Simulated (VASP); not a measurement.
# MoS2: band edges, masses and strain, part 2 of 3

Wanted: where the band edges of MoS2 lie, how heavy the carriers are and how strain moves the gap. The start is a cell from a database of measured crystal structures.

VASP 6.6.1, plane waves and PAW; the level of theory is named at each step.

So far, least gap on mesh and path (eV): step 3 (bands on a dense mesh, PBEsol) 0.884; step 5 (bands with spin-orbit coupling, PBEsol, spin-orbit coupling) 0.854.

### 8. Bands on the mesh of the strain series

The unstrained gap is taken on the mesh of the strained cells, so that mesh errors cancel.

INCAR reads:

```
SYSTEM = MoS2
PREC = Accurate
ENCUT = 400
EDIFF = 1E-06
NELM = 100
ISMEAR = 0
SIGMA = 0.02
LREAL = .FALSE.
ALGO = Normal
GGA = PS
NBANDS = 26
LASPH = .TRUE.
LORBIT = 11
LWAVE = .FALSE.
LCHARG = .FALSE.
KPAR = 4
ISIF = 2
```

POSCAR reads:

```
MoS2
1.0
    1.5799999400      0.9122133910      6.1500000000
   -1.5799999400      0.9122133910      6.1500000000
    0.0000000000     -1.8244267820      6.1500000000
Mo S
1 2
Direct
    0.0000969778      0.0000969778      0.0000969778
    0.2493547625      0.2493547625      0.2493547625
    0.4175482597      0.4175482597      0.4175482597
```

KPOINTS reads:

```
Automatic mesh
0
Gamma
10 10 10
0 0 0
```

KPOINTS_OPT reads:

```
Line mode
16
Line-mode
Reciprocal
  0.00000000   0.00000000   0.00000000 GAMMA
  0.50000000   0.00000000   0.00000000 L

  0.50000000   0.00000000   0.00000000 L
  0.50000000   0.18133401  -0.18133401 B1

  0.81866599   0.50000000   0.18133401 B
  0.50000000   0.50000000   0.50000000 Z

  0.50000000   0.50000000   0.50000000 Z
  0.00000000   0.00000000   0.00000000 GAMMA

  0.00000000   0.00000000   0.00000000 GAMMA
  0.34066700   0.00000000  -0.34066700 X

  0.65933300   0.34066700   0.00000000 Q
  0.50000000   0.50000000   0.00000000 F

  0.50000000   0.50000000   0.00000000 F
  0.65933300   0.65933300   0.18133401 P1

  0.65933300   0.65933300   0.18133401 P1
  0.50000000   0.50000000   0.50000000 Z

  0.50000000   0.00000000   0.00000000 L
  0.81866599   0.34066700   0.34066700 P
```

Potentials, in the order of the species: Mo_sv and S (PBE family, release 64).

Launch:

```
> mpirun -np 4 vasp_std
```

Run time: 63 s. Hardware: 4 MPI ranks of Intel Xeon 6975P-C (Granite Rapids), shared host; peak memory 1.4 GiB.

Numbers from this step:

```yaml
scf_cycles: 14
bands: 26
irreducible_k_points: 116
free_energy_toten: -23.44 eV
fermi_energy: 7.861 eV
pressure: -1.031 GPa
least_gap_on_mesh_and_path: 0.8828 eV
least_direct_gap_on_mesh_and_path: 1.735 eV
least_direct_gap_at_k: 0.5, 0.1692, -0.1692
```

Electronic bands along the path, in eV, zero at the valence-band top; v1 is the highest filled band, c1 the lowest empty one:

| point | v4 | v3 | v2 | v1 | c1 | c2 | c3 | c4 |
| --- | --- | --- | --- | --- | --- | --- | --- | --- |
| Γ | -2.27 | -2.27 | -1.24 | -1.21 | 2.05 | 2.05 | 2.46 | 2.46 |
| 0.47 of the way | -3.20 | -2.60 | -1.58 | -1.45 | 1.21 | 1.84 | 2.49 | 2.97 |
| L | -4.00 | -2.36 | -1.60 | -1.49 | 1.62 | 2.02 | 3.46 | 3.48 |
| 0.47 of the way | -3.84 | -3.02 | -2.53 | -1.11 | 1.44 | 2.26 | 2.67 | 3.95 |
| B1 | -4.38 | -3.79 | -2.82 | -0.77 | 1.03 | 2.25 | 3.02 | 4.25 |
| jump to B | -4.38 | -3.79 | -2.82 | -0.77 | 1.03 | 2.25 | 3.02 | 4.25 |
| 0.47 of the way | -4.18 | -2.80 | -1.94 | -1.57 | 1.47 | 1.86 | 2.18 | 3.64 |
| Z | -3.41 | -2.24 | -2.24 | 0.00 | 2.15 | 2.15 | 2.32 | 2.32 |
| 0.47 of the way | -2.73 | -2.25 | -2.25 | -0.25 | 2.09 | 2.09 | 2.39 | 2.39 |
| Γ | -2.27 | -2.27 | -1.24 | -1.21 | 2.05 | 2.05 | 2.46 | 2.46 |
| 0.47 of the way | -3.69 | -2.68 | -1.53 | -1.46 | 0.93 | 1.78 | 2.23 | 3.56 |
| X | -4.39 | -3.71 | -2.88 | -0.75 | 1.00 | 2.26 | 3.00 | 4.26 |
| jump to Q | -4.39 | -3.71 | -2.88 | -0.75 | 1.00 | 2.26 | 3.00 | 4.26 |
| 0.47 of the way | -4.04 | -3.35 | -2.76 | -1.00 | 1.49 | 2.47 | 2.94 | 3.65 |
| F | -3.92 | -2.94 | -1.79 | -1.32 | 1.58 | 2.16 | 2.98 | 3.92 |
| 0.47 of the way | -3.93 | -2.91 | -1.78 | -1.32 | 1.58 | 2.17 | 2.99 | 3.89 |
| P1 | -3.94 | -2.81 | -1.75 | -1.34 | 1.58 | 2.19 | 3.04 | 3.80 |
| 0.47 of the way | -3.27 | -2.53 | -2.42 | -1.44 | 1.62 | 2.05 | 2.15 | 3.26 |
| Z | -3.41 | -2.24 | -2.24 | 0.00 | 2.15 | 2.15 | 2.32 | 2.32 |
| jump to L | -4.00 | -2.36 | -1.60 | -1.49 | 1.62 | 2.02 | 3.46 | 3.48 |
| 0.47 of the way | -3.98 | -2.50 | -1.64 | -1.43 | 1.61 | 2.09 | 3.33 | 3.57 |
| P | -3.94 | -2.81 | -1.75 | -1.34 | 1.58 | 2.19 | 3.04 | 3.80 |

Of the projections kept (Mo, S), the largest for each band there; the rest of the weight can lie on other orbitals:

| point | v4 | v3 | v2 | v1 | c1 | c2 | c3 | c4 |
| --- | --- | --- | --- | --- | --- | --- | --- | --- |
| Γ | Mo 0.62 | Mo 0.62 | S 0.58 | Mo 0.53 | S 0.51 | S 0.51 | S 0.61 | S 0.61 |
| L | Mo 0.57 | S 0.72 | S 0.82 | Mo 0.71 | Mo 0.96 | Mo 0.92 | Mo 0.63 | Mo 0.62 |
| B1 | S 0.64 | S 0.78 | S 0.67 | Mo 0.84 | Mo 0.92 | Mo 0.79 | Mo 0.78 | Mo 0.71 |
| B | S 0.64 | S 0.78 | S 0.67 | Mo 0.84 | Mo 0.92 | Mo 0.79 | Mo 0.78 | Mo 0.71 |
| Z | Mo 0.71 | Mo 0.63 | Mo 0.63 | Mo 0.70 | S 0.52 | S 0.52 | S 0.60 | S 0.60 |
| Γ | Mo 0.62 | Mo 0.62 | S 0.58 | Mo 0.53 | S 0.51 | S 0.51 | S 0.61 | S 0.61 |

Between step 3 and this run (k-mesh 10×10×10 and points per path segment 16) the value for the least gap on mesh and path moves from 0.884 eV to 0.883 eV.

### 9. Strained cell, atoms relaxed, strain hydrostatic -0.5 %

Strain can move atoms inside the cell where symmetry leaves them free, so a relaxation comes before the gap is read.

INCAR, as its differences from that of step 8:

```diff
@@ -10,3 +10,3 @@
 GGA = PS
-NBANDS = 26
+NBANDS = 19
 LASPH = .TRUE.
@@ -16,2 +16,5 @@
 KPAR = 4
+IBRION = 2
+NSW = 30
 ISIF = 2
+EDIFFG = -0.003
```

POSCAR reads:

```
MoS2
1.0
    1.5720999403      0.9076523240      6.1192500000
   -1.5720999403      0.9076523240      6.1192500000
    0.0000000000     -1.8153046481      6.1192500000
Mo S
1 2
Direct
    0.0000969778      0.0000969778      0.0000969778
    0.2493547625      0.2493547625      0.2493547625
    0.4175482597      0.4175482597      0.4175482597
```

KPOINTS is that of step 8.

Launch:

```
> mpirun -np 4 vasp_std
```

The job ended after 49 s (4 MPI ranks; peak memory 1.2 GiB).

Relaxation path:

| step | energy less that of the first step (eV) | largest force (eV/Å) |
| --- | --- | --- |
| 1 | 0.0000 | 0.2533 |
| 2 | -0.0032 | 0.0095 |
| 3 | -0.0032 | 0.0023 |

The atoms that moved most (Å):

| atom | dx | dy | dz | length |
| --- | --- | --- | --- | --- |
| S2 | 0.000 | 0.000 | -0.013 | 0.013 |
| S3 | 0.000 | 0.000 | 0.013 | 0.013 |

Final coordinates:

```xyz
3
Lattice="1.5721 0.9077 6.1193 -1.5721 0.9077 6.1193 0.0000 -1.8153 6.1193" Properties=species:S:1:pos:R:3 pbc="T T T"
Mo    0.0000    0.0000    0.0018
S     0.0000    0.0000    4.5649
S     0.0000    0.0000    7.6779
```

Numbers from this step:

* SCF cycles: 23
* bands: 19
* free energy (TOTEN): -23.45 eV
* Fermi energy: 8.034 eV
* pressure: 0.02874 GPa
* conduction bottom at k: -0.2, 0.2, 0
* least direct gap at k: -0.3, 0.3, 0
* gap on the k-mesh: 0.8921 eV
* least direct gap on the k-mesh: 2.017 eV

The relaxation ends 1.1 meV an atom lower, with a largest force of 0.0023 eV/Å.

### 10. Bands of the strained cell, strain hydrostatic -0.5 %

The gap is read at the strained, relaxed geometry.

INCAR, as its differences from that of step 9:

```diff
@@ -10,3 +10,3 @@
 GGA = PS
-NBANDS = 19
+NBANDS = 26
 LASPH = .TRUE.
@@ -16,5 +16,2 @@
 KPAR = 4
-IBRION = 2
-NSW = 30
 ISIF = 2
-EDIFFG = -0.003
```

POSCAR reads:

```
MoS2
1.0
    1.5720999403      0.9076523240      6.1192500000
   -1.5720999403      0.9076523240      6.1192500000
    0.0000000000     -1.8153046481      6.1192500000
Mo S
1 2
Direct
    0.0000975334      0.0000975334      0.0000975334
    0.2486660290      0.2486660290      0.2486660290
    0.4182364376      0.4182364376      0.4182364376
```

KPOINTS is that of step 9.

KPOINTS_OPT is that of step 8.

Launch:

```
> mpirun -np 4 vasp_std
```

The job ended after 55 s (4 MPI ranks; peak memory 1.4 GiB; 3.6 min of CPU time).

This step gave:

```
SCF cycles                        : 14
bands                             : 26
Fermi energy                      : 7.846 eV
pressure                          : 0.03049 GPa
least gap on mesh and path        : 0.8595 eV
least direct gap on mesh and path : 1.794 eV
conduction bottom at k            : 0.1817, 0, -0.1817
least direct gap at k             : 0.5, 0.1692, -0.1692
```

The electronic bands at the labelled points (eV, zero at the valence-band top; v1 is the highest filled band, c1 the lowest empty one):

| point | v4 | v3 | v2 | v1 | c1 | c2 | c3 | c4 |
| --- | --- | --- | --- | --- | --- | --- | --- | --- |
| Γ | -2.22 | -2.22 | -1.29 | -1.21 | 2.09 | 2.09 | 2.50 | 2.50 |
| 0.53 of the way | -3.35 | -2.35 | -1.76 | -1.63 | 1.21 | 1.79 | 2.77 | 3.14 |
| L | -3.99 | -2.38 | -1.54 | -1.50 | 1.69 | 2.07 | 3.49 | 3.51 |
| 0.47 of the way | -3.85 | -3.00 | -2.55 | -1.09 | 1.50 | 2.31 | 2.67 | 4.02 |
| B1 | -4.39 | -3.82 | -2.84 | -0.75 | 1.10 | 2.23 | 3.06 | 4.32 |
| jump to B | -4.39 | -3.82 | -2.84 | -0.75 | 1.10 | 2.23 | 3.06 | 4.32 |
| 0.47 of the way | -4.19 | -2.78 | -1.94 | -1.57 | 1.50 | 1.89 | 2.22 | 3.69 |
| Z | -3.37 | -2.19 | -2.19 | 0.00 | 2.20 | 2.20 | 2.35 | 2.35 |
| 0.47 of the way | -2.79 | -2.20 | -2.20 | -0.25 | 2.14 | 2.14 | 2.43 | 2.43 |
| Γ | -2.22 | -2.22 | -1.29 | -1.21 | 2.09 | 2.09 | 2.50 | 2.50 |
| 0.47 of the way | -3.69 | -2.65 | -1.54 | -1.46 | 0.91 | 1.82 | 2.27 | 3.61 |
| X | -4.39 | -3.73 | -2.90 | -0.73 | 1.07 | 2.24 | 3.04 | 4.34 |
| jump to Q | -4.39 | -3.73 | -2.90 | -0.73 | 1.07 | 2.24 | 3.04 | 4.34 |
| 0.47 of the way | -4.06 | -3.36 | -2.79 | -0.98 | 1.56 | 2.52 | 2.97 | 3.70 |
| F | -3.90 | -2.99 | -1.75 | -1.31 | 1.64 | 2.22 | 3.01 | 3.97 |
| 0.47 of the way | -3.91 | -2.96 | -1.74 | -1.32 | 1.65 | 2.23 | 3.02 | 3.94 |
| P1 | -3.92 | -2.86 | -1.70 | -1.34 | 1.65 | 2.25 | 3.06 | 3.85 |
| 0.47 of the way | -3.24 | -2.48 | -2.44 | -1.46 | 1.65 | 2.07 | 2.19 | 3.32 |
| Z | -3.37 | -2.19 | -2.19 | 0.00 | 2.20 | 2.20 | 2.35 | 2.35 |
| jump to L | -3.99 | -2.38 | -1.54 | -1.50 | 1.69 | 2.07 | 3.49 | 3.51 |
| 0.47 of the way | -3.97 | -2.54 | -1.58 | -1.44 | 1.68 | 2.14 | 3.37 | 3.60 |
| P | -3.92 | -2.86 | -1.70 | -1.34 | 1.65 | 2.25 | 3.06 | 3.85 |

Of the projections kept (Mo, S), the largest for each band there; the rest of the weight can lie on other orbitals:

| point | v4 | v3 | v2 | v1 | c1 | c2 | c3 | c4 |
| --- | --- | --- | --- | --- | --- | --- | --- | --- |
| Γ | Mo 0.62 | Mo 0.62 | Mo 0.84 | S 0.92 | S 0.51 | S 0.51 | S 0.62 | S 0.62 |
| L | Mo 0.57 | S 0.72 | S 0.82 | Mo 0.71 | Mo 0.96 | Mo 0.91 | Mo 0.61 | Mo 0.63 |
| B1 | S 0.64 | S 0.77 | S 0.67 | Mo 0.83 | Mo 0.92 | Mo 0.79 | Mo 0.78 | Mo 0.71 |
| B | S 0.64 | S 0.77 | S 0.67 | Mo 0.83 | Mo 0.92 | Mo 0.79 | Mo 0.78 | Mo 0.71 |
| Z | Mo 0.71 | Mo 0.63 | Mo 0.63 | Mo 0.70 | S 0.53 | S 0.53 | S 0.61 | S 0.61 |
| Γ | Mo 0.62 | Mo 0.62 | Mo 0.84 | S 0.92 | S 0.51 | S 0.51 | S 0.62 | S 0.62 |

Between step 8 and this run (strain hydrostatic -0.5 %) the value for the least gap on mesh and path moves from 0.883 eV to 0.860 eV.

### 11. Strained cell, atoms relaxed, strain hydrostatic 0.5 %

INCAR, as its differences from that of step 10:

```diff
@@ -10,3 +10,3 @@
 GGA = PS
-NBANDS = 26
+NBANDS = 19
 LASPH = .TRUE.
@@ -16,2 +16,5 @@
 KPAR = 4
+IBRION = 2
+NSW = 30
 ISIF = 2
+EDIFFG = -0.003
```

POSCAR reads:

```
MoS2
1.0
    1.5878999397      0.9167744580      6.1807500000
   -1.5878999397      0.9167744580      6.1807500000
    0.0000000000     -1.8335489159      6.1807500000
Mo S
1 2
Direct
    0.0000969778      0.0000969778      0.0000969778
    0.2493547625      0.2493547625      0.2493547625
    0.4175482597      0.4175482597      0.4175482597
```

KPOINTS is that of step 10.

Launch:

```
> mpirun -np 4 vasp_std
```

The job ended after 46 s (4 MPI ranks; peak memory 1.2 GiB).

Step by step:

| step | energy less that of the first step (eV) | largest force (eV/Å) |
| --- | --- | --- |
| 1 | 0.0000 | 0.2415 |
| 2 | -0.0031 | 0.0197 |
| 3 | -0.0031 | 0.0010 |

The atoms that moved most (Å):

| atom | dx | dy | dz | length |
| --- | --- | --- | --- | --- |
| S3 | 0.000 | 0.000 | -0.013 | 0.013 |
| S2 | 0.000 | 0.000 | 0.013 | 0.013 |

Final coordinates:

```cif
data_structure
_symmetry_space_group_name_H-M 'P 1'
_symmetry_Int_Tables_number 1
_cell_length_a 6.4470
_cell_length_b 6.4470
_cell_length_c 6.4470
_cell_angle_alpha 28.517
_cell_angle_beta 28.517
_cell_angle_gamma 28.517
_cell_volume 53.99
loop_
_atom_site_label
_atom_site_type_symbol
_atom_site_fract_x
_atom_site_fract_y
_atom_site_fract_z
_atom_site_occupancy
Mo1 Mo 0.00010 0.00010 0.00010 1
S2 S 0.25003 0.25003 0.25003 1
S3 S 0.41687 0.41687 0.41687 1
```

The relaxation ends 1.0 meV an atom lower, with a largest force of 0.0010 eV/Å.

### 12. Bands of the strained cell, strain hydrostatic 0.5 %

INCAR, as its differences from that of step 11:

```diff
@@ -10,3 +10,3 @@
 GGA = PS
-NBANDS = 19
+NBANDS = 26
 LASPH = .TRUE.
@@ -16,5 +16,2 @@
 KPAR = 4
-IBRION = 2
-NSW = 30
 ISIF = 2
-EDIFFG = -0.003
```

POSCAR reads:

```
MoS2
1.0
    1.5878999397      0.9167744580      6.1807500000
   -1.5878999397      0.9167744580      6.1807500000
    0.0000000000     -1.8335489159      6.1807500000
Mo S
1 2
Direct
    0.0000983577      0.0000983577      0.0000983577
    0.2500345212      0.2500345212      0.2500345212
    0.4168671211      0.4168671211      0.4168671211
```

KPOINTS is that of step 11.

KPOINTS_OPT is that of step 10.

Launch:

```
> mpirun -np 4 vasp_std
```

Wall time 59 s (4 MPI ranks); peak memory 1.4 GiB.

The run ends at a pressure of -2.03 GPa, with forces up to 0.0010 eV/Å.

### 13. Strained cell, atoms relaxed, strain along x -0.5 %

INCAR, as its differences from that of step 12:

```diff
@@ -10,3 +10,3 @@
 GGA = PS
-NBANDS = 26
+NBANDS = 19
 LASPH = .TRUE.
@@ -16,2 +16,5 @@
 KPAR = 4
+IBRION = 2
+NSW = 30
 ISIF = 2
+EDIFFG = -0.003
```

POSCAR reads:

```
MoS2
1.0
    1.5720999403      0.9122133910      6.1500000000
   -1.5720999403      0.9122133910      6.1500000000
    0.0000000000     -1.8244267820      6.1500000000
Mo S
1 2
Direct
    0.0000969778      0.0000969778      0.0000969778
    0.2493547625      0.2493547625      0.2493547625
    0.4175482597      0.4175482597      0.4175482597
```

KPOINTS is that of step 12.

Launch:

```
> mpirun -np 4 vasp_std
```

The job ended after 2 min (4 MPI ranks; peak memory 1.6 GiB).

The run keeps the 2 symmetry operations of its start, so it cannot find a distortion of lower symmetry.

Hardly anything moved in the relaxation; the energy changed by under 0.2 meV an atom.

### 14. Bands of the strained cell, strain along x -0.5 %

INCAR, as its differences from that of step 13:

```diff
@@ -10,3 +10,3 @@
 GGA = PS
-NBANDS = 19
+NBANDS = 26
 LASPH = .TRUE.
@@ -16,5 +16,2 @@
 KPAR = 4
-IBRION = 2
-NSW = 30
 ISIF = 2
-EDIFFG = -0.003
```

POSCAR reads:

```
MoS2
1.0
    1.5720999403      0.9122133910      6.1500000000
   -1.5720999403      0.9122133910      6.1500000000
    0.0000000000     -1.8244267820      6.1500000000
Mo S
1 2
Direct
    0.0003000902      0.0003000902      0.9996891246
    0.2491186194      0.2491186194      0.2494004047
    0.4175812904      0.4175812904      0.4179104708
```

KPOINTS is that of step 13.

KPOINTS_OPT reads:

```
Line mode
16
Line-mode
Reciprocal
  0.00000000   0.00000000   0.00000000 GAMMA
 -0.50000000  -0.50000000   0.00000000 Y

 -0.50000000  -0.50000000   0.00000000 Y
 -0.34066700  -0.34066700   0.18133401 F

 -0.34066700  -0.34066700   0.18133401 F
  0.00000000   0.00000000   0.50000000 L

  0.00000000   0.00000000   0.50000000 L
 -0.18201895   0.18201895   0.50000000 I

  0.18201895   0.81798105   0.50000000 I1
  0.50000000   0.50000000   0.50000000 Z

  0.50000000   0.50000000   0.50000000 Z
  0.34066700   0.34066700   0.81866599 F1

 -0.50000000  -0.50000000   0.00000000 Y
 -0.66023740  -0.33976260   0.00000000 X1

 -0.33976260   0.33976260   0.00000000 X
  0.00000000   0.00000000   0.00000000 GAMMA

  0.00000000   0.00000000   0.00000000 GAMMA
 -0.50000000   0.00000000   0.00000000 N

  0.00000000   0.50000000   0.50000000 M
  0.00000000   0.00000000   0.00000000 GAMMA
```

Launch:

```
> mpirun -np 4 vasp_std
```

Wall time 1.7 min (4 MPI ranks); peak memory 2.1 GiB.

The run ends at a pressure of -0.55 GPa, with forces up to 8.9e-4 eV/Å.

### 15. Strained cell, atoms relaxed, strain along x 0.5 %

INCAR, as its differences from that of step 14:

```diff
@@ -10,3 +10,3 @@
 GGA = PS
-NBANDS = 26
+NBANDS = 19
 LASPH = .TRUE.
@@ -16,2 +16,5 @@
 KPAR = 4
+IBRION = 2
+NSW = 30
 ISIF = 2
+EDIFFG = -0.003
```

POSCAR reads:

```
MoS2
1.0
    1.5878999397      0.9122133910      6.1500000000
   -1.5878999397      0.9122133910      6.1500000000
    0.0000000000     -1.8244267820      6.1500000000
Mo S
1 2
Direct
    0.0000969778      0.0000969778      0.0000969778
    0.2493547625      0.2493547625      0.2493547625
    0.4175482597      0.4175482597      0.4175482597
```

KPOINTS is that of step 14.

Launch:

```
> mpirun -np 4 vasp_std
```

It took 2.2 min on 4 MPI ranks; peak memory 1.6 GiB; 8 min of CPU time.

No atom moved by 0.005 Å in the relaxation.

### 16. Bands of the strained cell, strain along x 0.5 %

INCAR, as its differences from that of step 15:

```diff
@@ -10,3 +10,3 @@
 GGA = PS
-NBANDS = 19
+NBANDS = 26
 LASPH = .TRUE.
@@ -16,5 +16,2 @@
 KPAR = 4
-IBRION = 2
-NSW = 30
 ISIF = 2
-EDIFFG = -0.003
```

POSCAR reads:

```
MoS2
1.0
    1.5878999397      0.9122133910      6.1500000000
   -1.5878999397      0.9122133910      6.1500000000
    0.0000000000     -1.8244267820      6.1500000000
Mo S
1 2
Direct
    0.9998952229      0.9998952229      0.0005029316
    0.2495890425      0.2495890425      0.2493086667
    0.4175157346      0.4175157346      0.4171884017
```

KPOINTS is that of step 15.

KPOINTS_OPT, as its differences from that of step 14:

```diff
@@ -14,5 +14,5 @@
   0.00000000   0.00000000   0.50000000 L
- -0.18201895   0.18201895   0.50000000 I
+ -0.18064563   0.18064563   0.50000000 I
 
-  0.18201895   0.81798105   0.50000000 I1
+  0.18064563   0.81935437   0.50000000 I1
   0.50000000   0.50000000   0.50000000 Z
@@ -23,5 +23,5 @@
  -0.50000000  -0.50000000   0.00000000 Y
- -0.66023740  -0.33976260   0.00000000 X1
+ -0.65842406  -0.34157594   0.00000000 X1
 
- -0.33976260   0.33976260   0.00000000 X
+ -0.34157594   0.34157594   0.00000000 X
   0.00000000   0.00000000   0.00000000 GAMMA
```

Launch:

```
> mpirun -np 4 vasp_std
```

The job ended after 2 min (4 MPI ranks; peak memory 2.1 GiB; 7.1 min of CPU time).

Electronic bands along the path, in eV, zero at the valence-band top; v1 is the highest filled band, c1 the lowest empty one:

| point | v4 | v3 | v2 | v1 | c1 | c2 | c3 | c4 |
| --- | --- | --- | --- | --- | --- | --- | --- | --- |
| Γ | -2.32 | -2.28 | -1.23 | -1.20 | 2.00 | 2.03 | 2.41 | 2.45 |
| 0.47 of the way | -3.22 | -2.70 | -1.89 | -1.29 | 1.34 | 1.65 | 2.43 | 3.07 |
| Y | -3.98 | -2.92 | -1.86 | -1.32 | 1.53 | 2.12 | 2.95 | 3.88 |
| 0.47 of the way | -3.98 | -2.89 | -1.85 | -1.32 | 1.53 | 2.13 | 2.96 | 3.85 |
| F | -3.99 | -2.79 | -1.82 | -1.34 | 1.54 | 2.15 | 3.01 | 3.76 |
| 0.47 of the way | -4.03 | -2.53 | -1.72 | -1.41 | 1.56 | 2.07 | 3.26 | 3.56 |
| L | -4.05 | -2.34 | -1.66 | -1.48 | 1.58 | 1.99 | 3.42 | 3.44 |
| 0.47 of the way | -3.87 | -3.04 | -2.52 | -1.13 | 1.40 | 2.24 | 2.66 | 3.90 |
| I | -4.39 | -3.78 | -2.83 | -0.78 | 0.97 | 2.25 | 2.99 | 4.20 |
| jump to I1 | -4.39 | -3.78 | -2.83 | -0.78 | 0.97 | 2.25 | 2.99 | 4.20 |
| 0.47 of the way | -4.19 | -2.83 | -1.95 | -1.58 | 1.45 | 1.85 | 2.15 | 3.60 |
| Z | -3.41 | -2.29 | -2.25 | 0.00 | 2.10 | 2.12 | 2.27 | 2.31 |
| 0.47 of the way | -3.16 | -2.76 | -2.30 | -1.22 | 1.66 | 1.94 | 2.08 | 3.06 |
| F1 | -3.99 | -2.79 | -1.82 | -1.34 | 1.54 | 2.15 | 3.01 | 3.76 |
| jump to Y | -3.98 | -2.92 | -1.86 | -1.32 | 1.53 | 2.12 | 2.95 | 3.88 |
| 0.53 of the way | -4.05 | -3.36 | -2.75 | -1.02 | 1.45 | 2.44 | 2.92 | 3.60 |
| X1 | -4.40 | -3.71 | -2.86 | -0.77 | 0.95 | 2.26 | 2.96 | 4.20 |
| jump to X | -4.40 | -3.71 | -2.86 | -0.77 | 0.95 | 2.26 | 2.96 | 4.20 |
| 0.53 of the way | -3.69 | -2.71 | -1.54 | -1.48 | 0.93 | 1.74 | 2.23 | 3.52 |
| Γ | -2.32 | -2.28 | -1.23 | -1.20 | 2.00 | 2.03 | 2.41 | 2.45 |
| 0.53 of the way | -3.38 | -2.44 | -1.75 | -1.62 | 1.21 | 1.73 | 2.68 | 3.08 |
| N | -4.00 | -2.36 | -1.62 | -1.51 | 1.57 | 1.99 | 3.43 | 3.46 |
| jump to M | -3.92 | -2.94 | -1.81 | -1.34 | 1.53 | 2.12 | 2.96 | 3.89 |
| 0.53 of the way | -3.18 | -2.66 | -1.90 | -1.30 | 1.32 | 1.69 | 2.43 | 3.08 |
| Γ | -2.32 | -2.28 | -1.23 | -1.20 | 2.00 | 2.03 | 2.41 | 2.45 |

Of the projections kept (Mo, S), the largest for each band there; the rest of the weight can lie on other orbitals:

| point | v4 | v3 | v2 | v1 | c1 | c2 | c3 | c4 |
| --- | --- | --- | --- | --- | --- | --- | --- | --- |
| Γ | Mo 0.62 | Mo 0.62 | S 0.77 | Mo 0.70 | S 0.51 | S 0.51 | S 0.61 | S 0.61 |
| Y | Mo 0.58 | S 0.73 | S 0.84 | Mo 0.65 | Mo 0.97 | Mo 0.90 | Mo 0.68 | Mo 0.59 |
| F | Mo 0.57 | S 0.73 | S 0.83 | Mo 0.67 | Mo 0.96 | Mo 0.90 | Mo 0.66 | Mo 0.59 |
| L | Mo 0.56 | S 0.72 | S 0.82 | Mo 0.72 | Mo 0.96 | Mo 0.92 | Mo 0.63 | Mo 0.62 |
| I | S 0.64 | S 0.79 | S 0.67 | Mo 0.84 | Mo 0.92 | Mo 0.79 | Mo 0.78 | Mo 0.71 |
| I1 | S 0.64 | S 0.79 | S 0.67 | Mo 0.84 | Mo 0.92 | Mo 0.79 | Mo 0.78 | Mo 0.71 |

The path shows an indirect gap of 0.88 eV (valence top at Z, conduction bottom between X and Γ). The least direct gap is 1.71 eV.

### 17. Strained cell, atoms relaxed

INCAR, as its differences from that of step 16:

```diff
@@ -10,3 +10,3 @@
 GGA = PS
-NBANDS = 26
+NBANDS = 19
 LASPH = .TRUE.
@@ -16,2 +16,5 @@
 KPAR = 4
+IBRION = 2
+NSW = 30
 ISIF = 2
+EDIFFG = -0.003
```

POSCAR reads:

```
MoS2
1.0
    1.5799999400      0.9076523240      6.1500000000
   -1.5799999400      0.9076523240      6.1500000000
    0.0000000000     -1.8153046481      6.1500000000
Mo S
1 2
Direct
    0.0000969778      0.0000969778      0.0000969778
    0.2493547625      0.2493547625      0.2493547625
    0.4175482597      0.4175482597      0.4175482597
```

KPOINTS is that of step 16.

Launch:

```
> mpirun -np 4 vasp_std
```

The job ended after 1.8 min (4 MPI ranks; peak memory 1.6 GiB).

[end of part 2 of 3]

[Lines on the potential files, build, host, timing and source positions are cut from VASP's logs without a mark.]

[Logs are printed without paths, hosts, clocks, repeated set-up lines and the standing remarks that a program may print on its own settings, such as how far it seeks lower states.]

[Hosts, paths, dates, database ids (printed as entryN), source tags and the programs' standing remarks are cut or masked in the printed files.]

[In band tables of VASP the shares of atoms and orbitals are scaled to a sum of 1 inside the atoms' spheres.]
